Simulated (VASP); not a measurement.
# Gd2SeO2 (P-3m1) in VASP: electric field gradients with PBE

Aim: the electric field gradients of Gd2SeO2 with PBE.

Program: VASP 6.6.1. These are calculated values, not measurements. Logs are shortened: lines on timing, memory, paths and dates and some standing lists are left out, and cuts for length are marked.

**1. The cell of the first run**

Symmetry: P-3m1, No. 164, trigonal system. Conventional cell: a = 3.873 Å, b = 3.873 Å, c = 6.854 Å, α = 90.00°, β = 90.00°, γ = 120.00°. Within 3.0 Å of Gd (site symmetry 3m) lie 4 O at 2.26 to 2.32 Å and 3 Se at 2.99 Å. Se (site symmetry -3m) has 6 Gd at 2.99 Å and 6 O at 3.43 Å and 6 Se at 3.87 Å within 3.9 Å. Within 3.0 Å of O (site symmetry 3m) lie 4 Gd at 2.26 to 2.32 Å and 3 O at 2.78 Å.

**2. Electric field gradients, PBE, collinear spin, ferromagnetic start**

Contents of INCAR:

```
SYSTEM = Gd2SeO2
  ALGO = Normal
  EDIFF = 1E-8
  ENCUT = 520
  GGA = PE
  ISIF = 2
  ISMEAR = -1
  ISPIN = 2
  LASPH = .True.
  LCHARG = .False.
  LEFG = .True.
  LMAXMIX = 6
  LORBIT = 11
  LREAL = .False.
  LWAVE = .False.
  MAGMOM = 7 7 0 0 0
  NBANDS = 39
  NELM = 150
  PREC = Accurate
  SIGMA = 0.05
```

Contents of KPOINTS:

```
k-points
0
Gamma
  10 10 5
  0 0 0
```

Contents of POSCAR:

```
Gd2SeO2
1.0
    3.8730015637      0.0000000000      0.0000000000
   -1.9365007818      3.3541177430      0.0000000000
    0.0000000000      0.0000000000      6.8540000000
Gd Se O
2 1 2
Direct
    0.3333333333      0.6666666667      0.2900000000
    0.6666666667      0.3333333333      0.7100000000
    0.0000000000      0.0000000000      0.0000000000
    0.3333333333      0.6666666667      0.6200000000
    0.6666666667      0.3333333333      0.3800000000
```

Potentials or basis: VASP PAW PBE potentials, release 64 (Gd, Se, O).

Command:

```sh
> cat potpaw_PBE.64/Gd/POTCAR potpaw_PBE.64/Se/POTCAR potpaw_PBE.64/O/POTCAR > POTCAR
> mpirun -np 1 vasp_std > vasp.out
```

OUTCAR:

```text
SYSTEM = Gd2SeO2
   EDIFF = 1E-8
   ENCUT = 520
   GGA = PE
   ISIF = 2
   ISMEAR = -1
   ISPIN = 2
   LASPH = .True.
   LORBIT = 11
   LREAL = .False.
   NELM = 150
   PREC = Accurate

 ion  position               nearest neighbor table
   1  0.333  0.667  0.290-   4 2.26   5 2.32   5 2.32   5 2.32   3 2.99   3 2.99   3 2.99
   2  0.667  0.333  0.710-   5 2.26   4 2.32   4 2.32   4 2.32   3 2.99   3 2.99   3 2.99
   3  0.000  0.000  0.000-   1 2.99   2 2.99   1 2.99   2 2.99   2 2.99   1 2.99
   4  0.333  0.667  0.620-   1 2.26   2 2.32   2 2.32   2 2.32
   5  0.667  0.333  0.380-   2 2.26   1 2.32   1 2.32   1 2.32

  LATTYP: Found a hexagonal cell.
 ALAT       =     3.8730015637
 C/A-ratio  =     1.7696868662

  Lattice vectors:

 A1 = (   3.8730015637,   0.0000000000,   0.0000000000)
 A2 = (  -1.9365007818,   3.3541177430,   0.0000000000)
 A3 = (   0.0000000000,   0.0000000000,   6.8540000000)

Analysis of symmetry for initial positions (statically):
=====================================================================
 Subroutine PRICEL returns:
 Original cell was already a primitive cell.

 Routine SETGRP: Setting up the symmetry group for a
 hexagonal supercell.

 Subroutine GETGRP returns: Found 12 space group operations
 (whereof 12 operations were pure point group operations)
 out of a pool of 24 trial point group operations.

The static configuration has the point symmetry D_3d.

Analysis of symmetry for dynamics (positions and initial velocities):
=====================================================================
 Subroutine PRICEL returns:
 Original cell was already a primitive cell.

 Routine SETGRP: Setting up the symmetry group for a
 hexagonal supercell.

 Subroutine GETGRP returns: Found 12 space group operations
 (whereof 12 operations were pure point group operations)
 out of a pool of 24 trial point group operations.

The dynamic configuration has the point symmetry D_3d.

Analysis of structural, dynamic, and magnetic symmetry:
=====================================================================
 Subroutine PRICEL returns:
 Original cell was already a primitive cell.

 Routine SETGRP: Setting up the symmetry group for a
 hexagonal supercell.

 Subroutine GETGRP returns: Found 12 space group operations
 (whereof 12 operations were pure point group operations)
 out of a pool of 24 trial point group operations.

The overall configuration has the point symmetry D_3d.

 Subroutine INISYM returns: Found 12 space group operations
 (whereof 12 operations are pure point group operations),
 and found     1 'primitive' translations

----------------------------------------------------------------------------------------

                                     Primitive cell

  volume of cell :      89.0369

  direct lattice vectors                    reciprocal lattice vectors
     3.873001564  0.000000000  0.000000000     0.258197675  0.149070497  0.000000000
    -1.936500782  3.354117743  0.000000000     0.000000000  0.298140995  0.000000000
     0.000000000  0.000000000  6.854000000     0.000000000  0.000000000  0.145900204

  length of vectors
     3.873001564  3.873001564  6.854000000     0.298140995  0.298140995  0.145900204

  position of ions in fractional coordinates (direct lattice)
     0.333333333  0.666666667  0.290000000
     0.666666667  0.333333333  0.710000000
     0.000000000  0.000000000  0.000000000
     0.333333333  0.666666667  0.620000000
     0.666666667  0.333333333  0.380000000

  ion indices of the primitive-cell ions
   primitive index   ion index
                 1           1
                 2           2
                 3           3
                 4           4
                 5           5

----------------------------------------------------------------------------------------

 KPOINTS: k-points

Automatic generation of k-mesh.
 Grid dimensions read from file:
 generate k-points for:   10   10    5

 Generating k-lattice:

  Cartesian coordinates                     Fractional coordinates (reciprocal lattice)
     0.025819768  0.014907050  0.000000000     0.100000000  0.000000000  0.000000000
     0.000000000  0.029814099  0.000000000     0.000000000  0.100000000  0.000000000
     0.000000000  0.000000000  0.029180041     0.000000000  0.000000000  0.200000000

  Length of vectors
     0.029814099  0.029814099  0.029180041

  Shift w.r.t. Gamma in fractional coordinates (k-lattice)
     0.000000000  0.000000000  0.000000000

[... 42 lines left out ...]
   ISTART =      0    job   : 0-new  1-cont  2-samecut
   ICHARG =      2    charge: 1-file 2-atom 10-const
   ISPIN  =      2    spin polarized calculation?
   LNONCOLLINEAR =      F non collinear calculations
   LSORBIT =      F    spin-orbit coupling
   LASPH  =      T    aspherical Exc in radial PAW
   ENCUT  =  520.0 eV  38.22 Ry    6.18 a.u.   7.20  7.20 12.74*2*pi/ulx,y,z
   NELM   =    150;   NELMIN=  2; NELMDL= -5     # of ELM steps
   EDIFF  = 0.1E-07   stopping-criterion for ELM
   LREAL  =      F    real-space projection
   EDIFFG = 0.1E-06   stopping-criterion for IOM
   NSW    =      0    number of steps for IOM
   IBRION =     -1    ionic relax: 0-MD 1-quasi-New 2-CG
   NFREE  =      0    steps in history (QN), initial steepest desc. (CG)
   ISIF   =      2    stress and relaxation
   ISYM   =      2    0-nonsym 1-usesym 2-fastsym
   POTIM  = 0.5000    time-step for ionic-motion
   TEBEG  =    0.0;   TEEND  =   0.0 temperature during run
   PSTRESS=    0.0 pullay stress
   NELECT =      54.0000    total number of electrons
   NUPDOWN=      -1.0000    fix difference up-down
   EMIN   =  10.00;   EMAX   =-10.00  energy-range for DOS
   EFERMI =   0.00;   METHOD = LEGACY
   ISMEAR =    -1;   SIGMA  =   0.05  broadening in eV -4-tet -1-fermi 0-gaus
   EFERMI_NEDOS =   21; number of points for ismear=-14 and -15
   IALGO  =     38    algorithm
   IMIX   =      4    mixing-type and parameters
     AMIX     =   0.40;   BMIX     =  1.00
     AMIX_MAG =   1.60;   BMIX_MAG =  1.00
  volume/ion in A,a.u.               =      17.81       120.17
  Fermi-wavevector in a.u.,A,eV,Ry     =   1.385743  2.618675 26.127049  1.920284
  Thomas-Fermi vector in A             =   2.510124
   LORBIT       =     11    0 simple, 1 ext, 2 COOP (PROOUT), +10 PAW based schemes
   GGA     = PE    functional components
   LHFCALC =     F    Hartree Fock is set to
   AEXX    =    0.0000 exact exchange contribution
   IVDW    =     0    specifies the selected vdW correction
   LEPSILON=     F    determine dielectric tensor
   LRPA    =     F    only Hartree local field effects (RPA)
 spin polarized calculation
  energy-cutoff  :      520.00
  volume of cell :       89.04
 maximum number of plane-waves:      2418
 NGX is ok and might be reduce to    30
   NGX = 15   NGY = 15   NGZ = 25

 number of electron      53.9999995 magnetization      13.9999839

 Free energy of the ion-electron system (eV)
  ---------------------------------------------------
  ext. energy  EPLUGINS =         0.00000000
  ---------------------------------------------------
  free energy    TOTEN  =       -52.14632364 eV

  energy without entropy =      -52.14632362  energy(sigma->0) =      -52.14632363

 E-fermi :   4.0779     XC(G=0): -10.6541

 val. band max:        3.3706388329   @ k =   0.0000   0.0000   0.4000
 cond. band min:       4.7788064604   @ k =   0.0000   0.0000   0.0000
 fundamental gap:      1.4081676275
 Fermi energy:         4.0779160241

 spin component 1

 k-point     1 :       0.0000    0.0000    0.0000
  band No.  band energies     occupation
      1     -40.5343      1.00000
      2     -40.4944      1.00000
      3     -18.6752      1.00000
      4     -17.8679      1.00000
      5     -17.8679      1.00000
      6     -17.7966      1.00000
[... 997 lines left out ...]
     38       7.9797      0.00000
     39       8.4188      0.00000

 [... further k-points ...]

 spin component 2

 k-point     1 :       0.0000    0.0000    0.0000
  band No.  band energies     occupation
      1     -37.4446      1.00000
      2     -37.3894      1.00000
      3     -17.0744      1.00000
      4     -15.7155      1.00000
      5     -15.7155      1.00000
      6     -15.6622      1.00000
[... 997 lines left out ...]
     38       8.8097      0.00000
     39       9.1952      0.00000

 [... further k-points ...]

------------------------ aborting loop because EDIFF is reached ----------------------------------------

  FORCE on cell =-STRESS in cart. coord.  units (eV):
  Direction    XX          YY          ZZ          XY          YZ          ZX
  --------------------------------------------------------------------------------------
  -------------------------------------------------------------------------------------
  Total        1.7025861      1.7025861      2.1622523      0.0000000      0.0000000      0.0000000
  in kB       30.6372370     30.6372370     38.9087146      0.0000000      0.0000000      0.0000000
  external PRESSURE =      33.3943962 kB  Pullay stress =       0.0000000 kB

 VOLUME and BASIS-vectors are now :
 -----------------------------------------------------------------------------
  energy-cutoff  :      520.00
  volume of cell :       89.04
      direct lattice vectors                 reciprocal lattice vectors
     3.873001564  0.000000000  0.000000000     0.258197675  0.149070497  0.000000000
    -1.936500782  3.354117743  0.000000000     0.000000000  0.298140995  0.000000000
     0.000000000  0.000000000  6.854000000     0.000000000  0.000000000  0.145900204

 POSITION                                       TOTAL-FORCE (eV/Angst)
 -----------------------------------------------------------------------------------
     -0.00000      2.23608      1.98766        -0.000000     -0.000000     -0.134750
      1.93650      1.11804      4.86634         0.000000      0.000000      0.134750
      0.00000      0.00000      0.00000        -0.000000      0.000000      0.000000
     -0.00000      2.23608      4.24948         0.000000     -0.000000      0.463956
      1.93650      1.11804      2.60452         0.000000      0.000000     -0.463956
 -----------------------------------------------------------------------------------
    total drift:                                0.000000      0.000000      0.000000

  FREE ENERGIE OF THE ION-ELECTRON SYSTEM (eV)
  ---------------------------------------------------
  free  energy   TOTEN  =       -52.1463236402 eV

  energy  without entropy=      -52.1463236243  energy(sigma->0) =      -52.14632363

 Electric field gradients (V/A^2)
---------------------------------------------------------------------
 ion       V_xx      V_yy      V_zz      V_xy      V_xz      V_yz
---------------------------------------------------------------------
   1      14.300    14.302   -28.602     0.002    -0.000     0.000
   2      14.300    14.302   -28.602     0.002    -0.000     0.000
   3     -25.713   -25.713    51.427     0.000     0.000    -0.000
   4       7.927     7.928   -15.855     0.002    -0.000     0.000
   5       7.927     7.928   -15.855     0.002    -0.000     0.000
---------------------------------------------------------------------

 Electric field gradients after diagonalization (V/A^2)
 (convention: |V_zz| > |V_xx| > |V_yy|)
----------------------------------------------------------------------
 ion       V_xx      V_yy      V_zz     asymmetry (V_yy - V_xx)/ V_zz
----------------------------------------------------------------------
   1      14.303    14.298   -28.602       0.000
   2      14.303    14.298   -28.602       0.000
   3     -25.714   -25.713    51.427       0.000
   4       7.929     7.926   -15.855       0.000
   5       7.929     7.926   -15.855       0.000
----------------------------------------------------------------------

           NMR quadrupolar parameters

 Cq : quadrupolar parameter    Cq=e*Q*V_zz/h
 eta: asymmetry parameters     (V_yy - V_xx)/ V_zz
 Q  : nuclear electric quadrupole moment in mb (millibarn)
----------------------------------------------------------------------
 ion       Cq(MHz)       eta       Q (mb)
----------------------------------------------------------------------
   1      -0.069       0.000       1.000
   2      -0.069       0.000       1.000
   3       0.124       0.000       1.000
   4      -0.038       0.000       1.000
   5      -0.038       0.000       1.000
----------------------------------------------------------------------

 total charge

# of ion       s       p       d       f       tot
--------------------------------------------------
    1        2.028   5.651   0.480   7.034  15.193
    2        2.028   5.651   0.480   7.034  15.193
    3        1.433   2.518   0.011   0.000   3.962
    4        1.562   3.475   0.000   0.000   5.037
    5        1.562   3.475   0.000   0.000   5.037
--------------------------------------------------
tot          8.612  20.770   0.971  14.069  44.422

 magnetization (x)

# of ion       s       p       d       f       tot
--------------------------------------------------
    1       -0.006  -0.085   0.045   6.814   6.768
    2       -0.006  -0.085   0.045   6.814   6.768
    3       -0.001   0.002   0.001   0.000   0.003
    4       -0.002   0.002   0.000   0.000   0.001
    5       -0.002   0.002   0.000   0.000   0.001
--------------------------------------------------
tot         -0.016  -0.163   0.092  13.628  13.541
```

Wall time 15 min (1 thread of Intel Xeon 6975P-C (Granite Rapids), shared host); peak memory 0.51 GiB.

What came out:

| Quantity | Value |
| --- | --- |
| Free energy | -52.1463 eV |
| Pressure | 3.3 GPa |
| Largest force | 0.464 eV/Å |
| Band gap on the k mesh | 1.41 eV (least direct gap 1.52 eV) |
| Net moment | 14.00 μB per cell |
| Site moments | Gd +6.77; Se +0.00; O +0.00 μB |
| Largest electric field gradient by atom | Gd -28.6; Se +51.4; O -15.9 V/Å² |
| Valence electrons inside the program's atomic spheres | Gd 15.19; Se 3.96; O 5.04 |

Forces in eV/Å, atoms in the order of the input:
```
Gd   0.000  0.000 -0.135
Gd   0.000  0.000  0.135
Se   0.000  0.000  0.000
O    0.000  0.000  0.464
O    0.000  0.000 -0.464
```

Electric field gradients, principal values (V/Å²):
```tsv
atom	least	middle	greatest (by size)
1 Gd	14.298	14.303	-28.602
2 Gd	14.298	14.303	-28.602
3 Se	-25.713	-25.714	51.427
4 O	7.926	7.929	-15.855
5 O	7.926	7.929	-15.855
```

Caveat: the cell stands under pressure; without QUAD_EFG the Cq values of the log hold for a quadrupole moment of 1 mb, not for the nuclei; spin-orbit coupling is left out, which moves the levels of the heavy elements; semilocal functionals describe open f shells poorly, which spoils levels, moments and volumes.
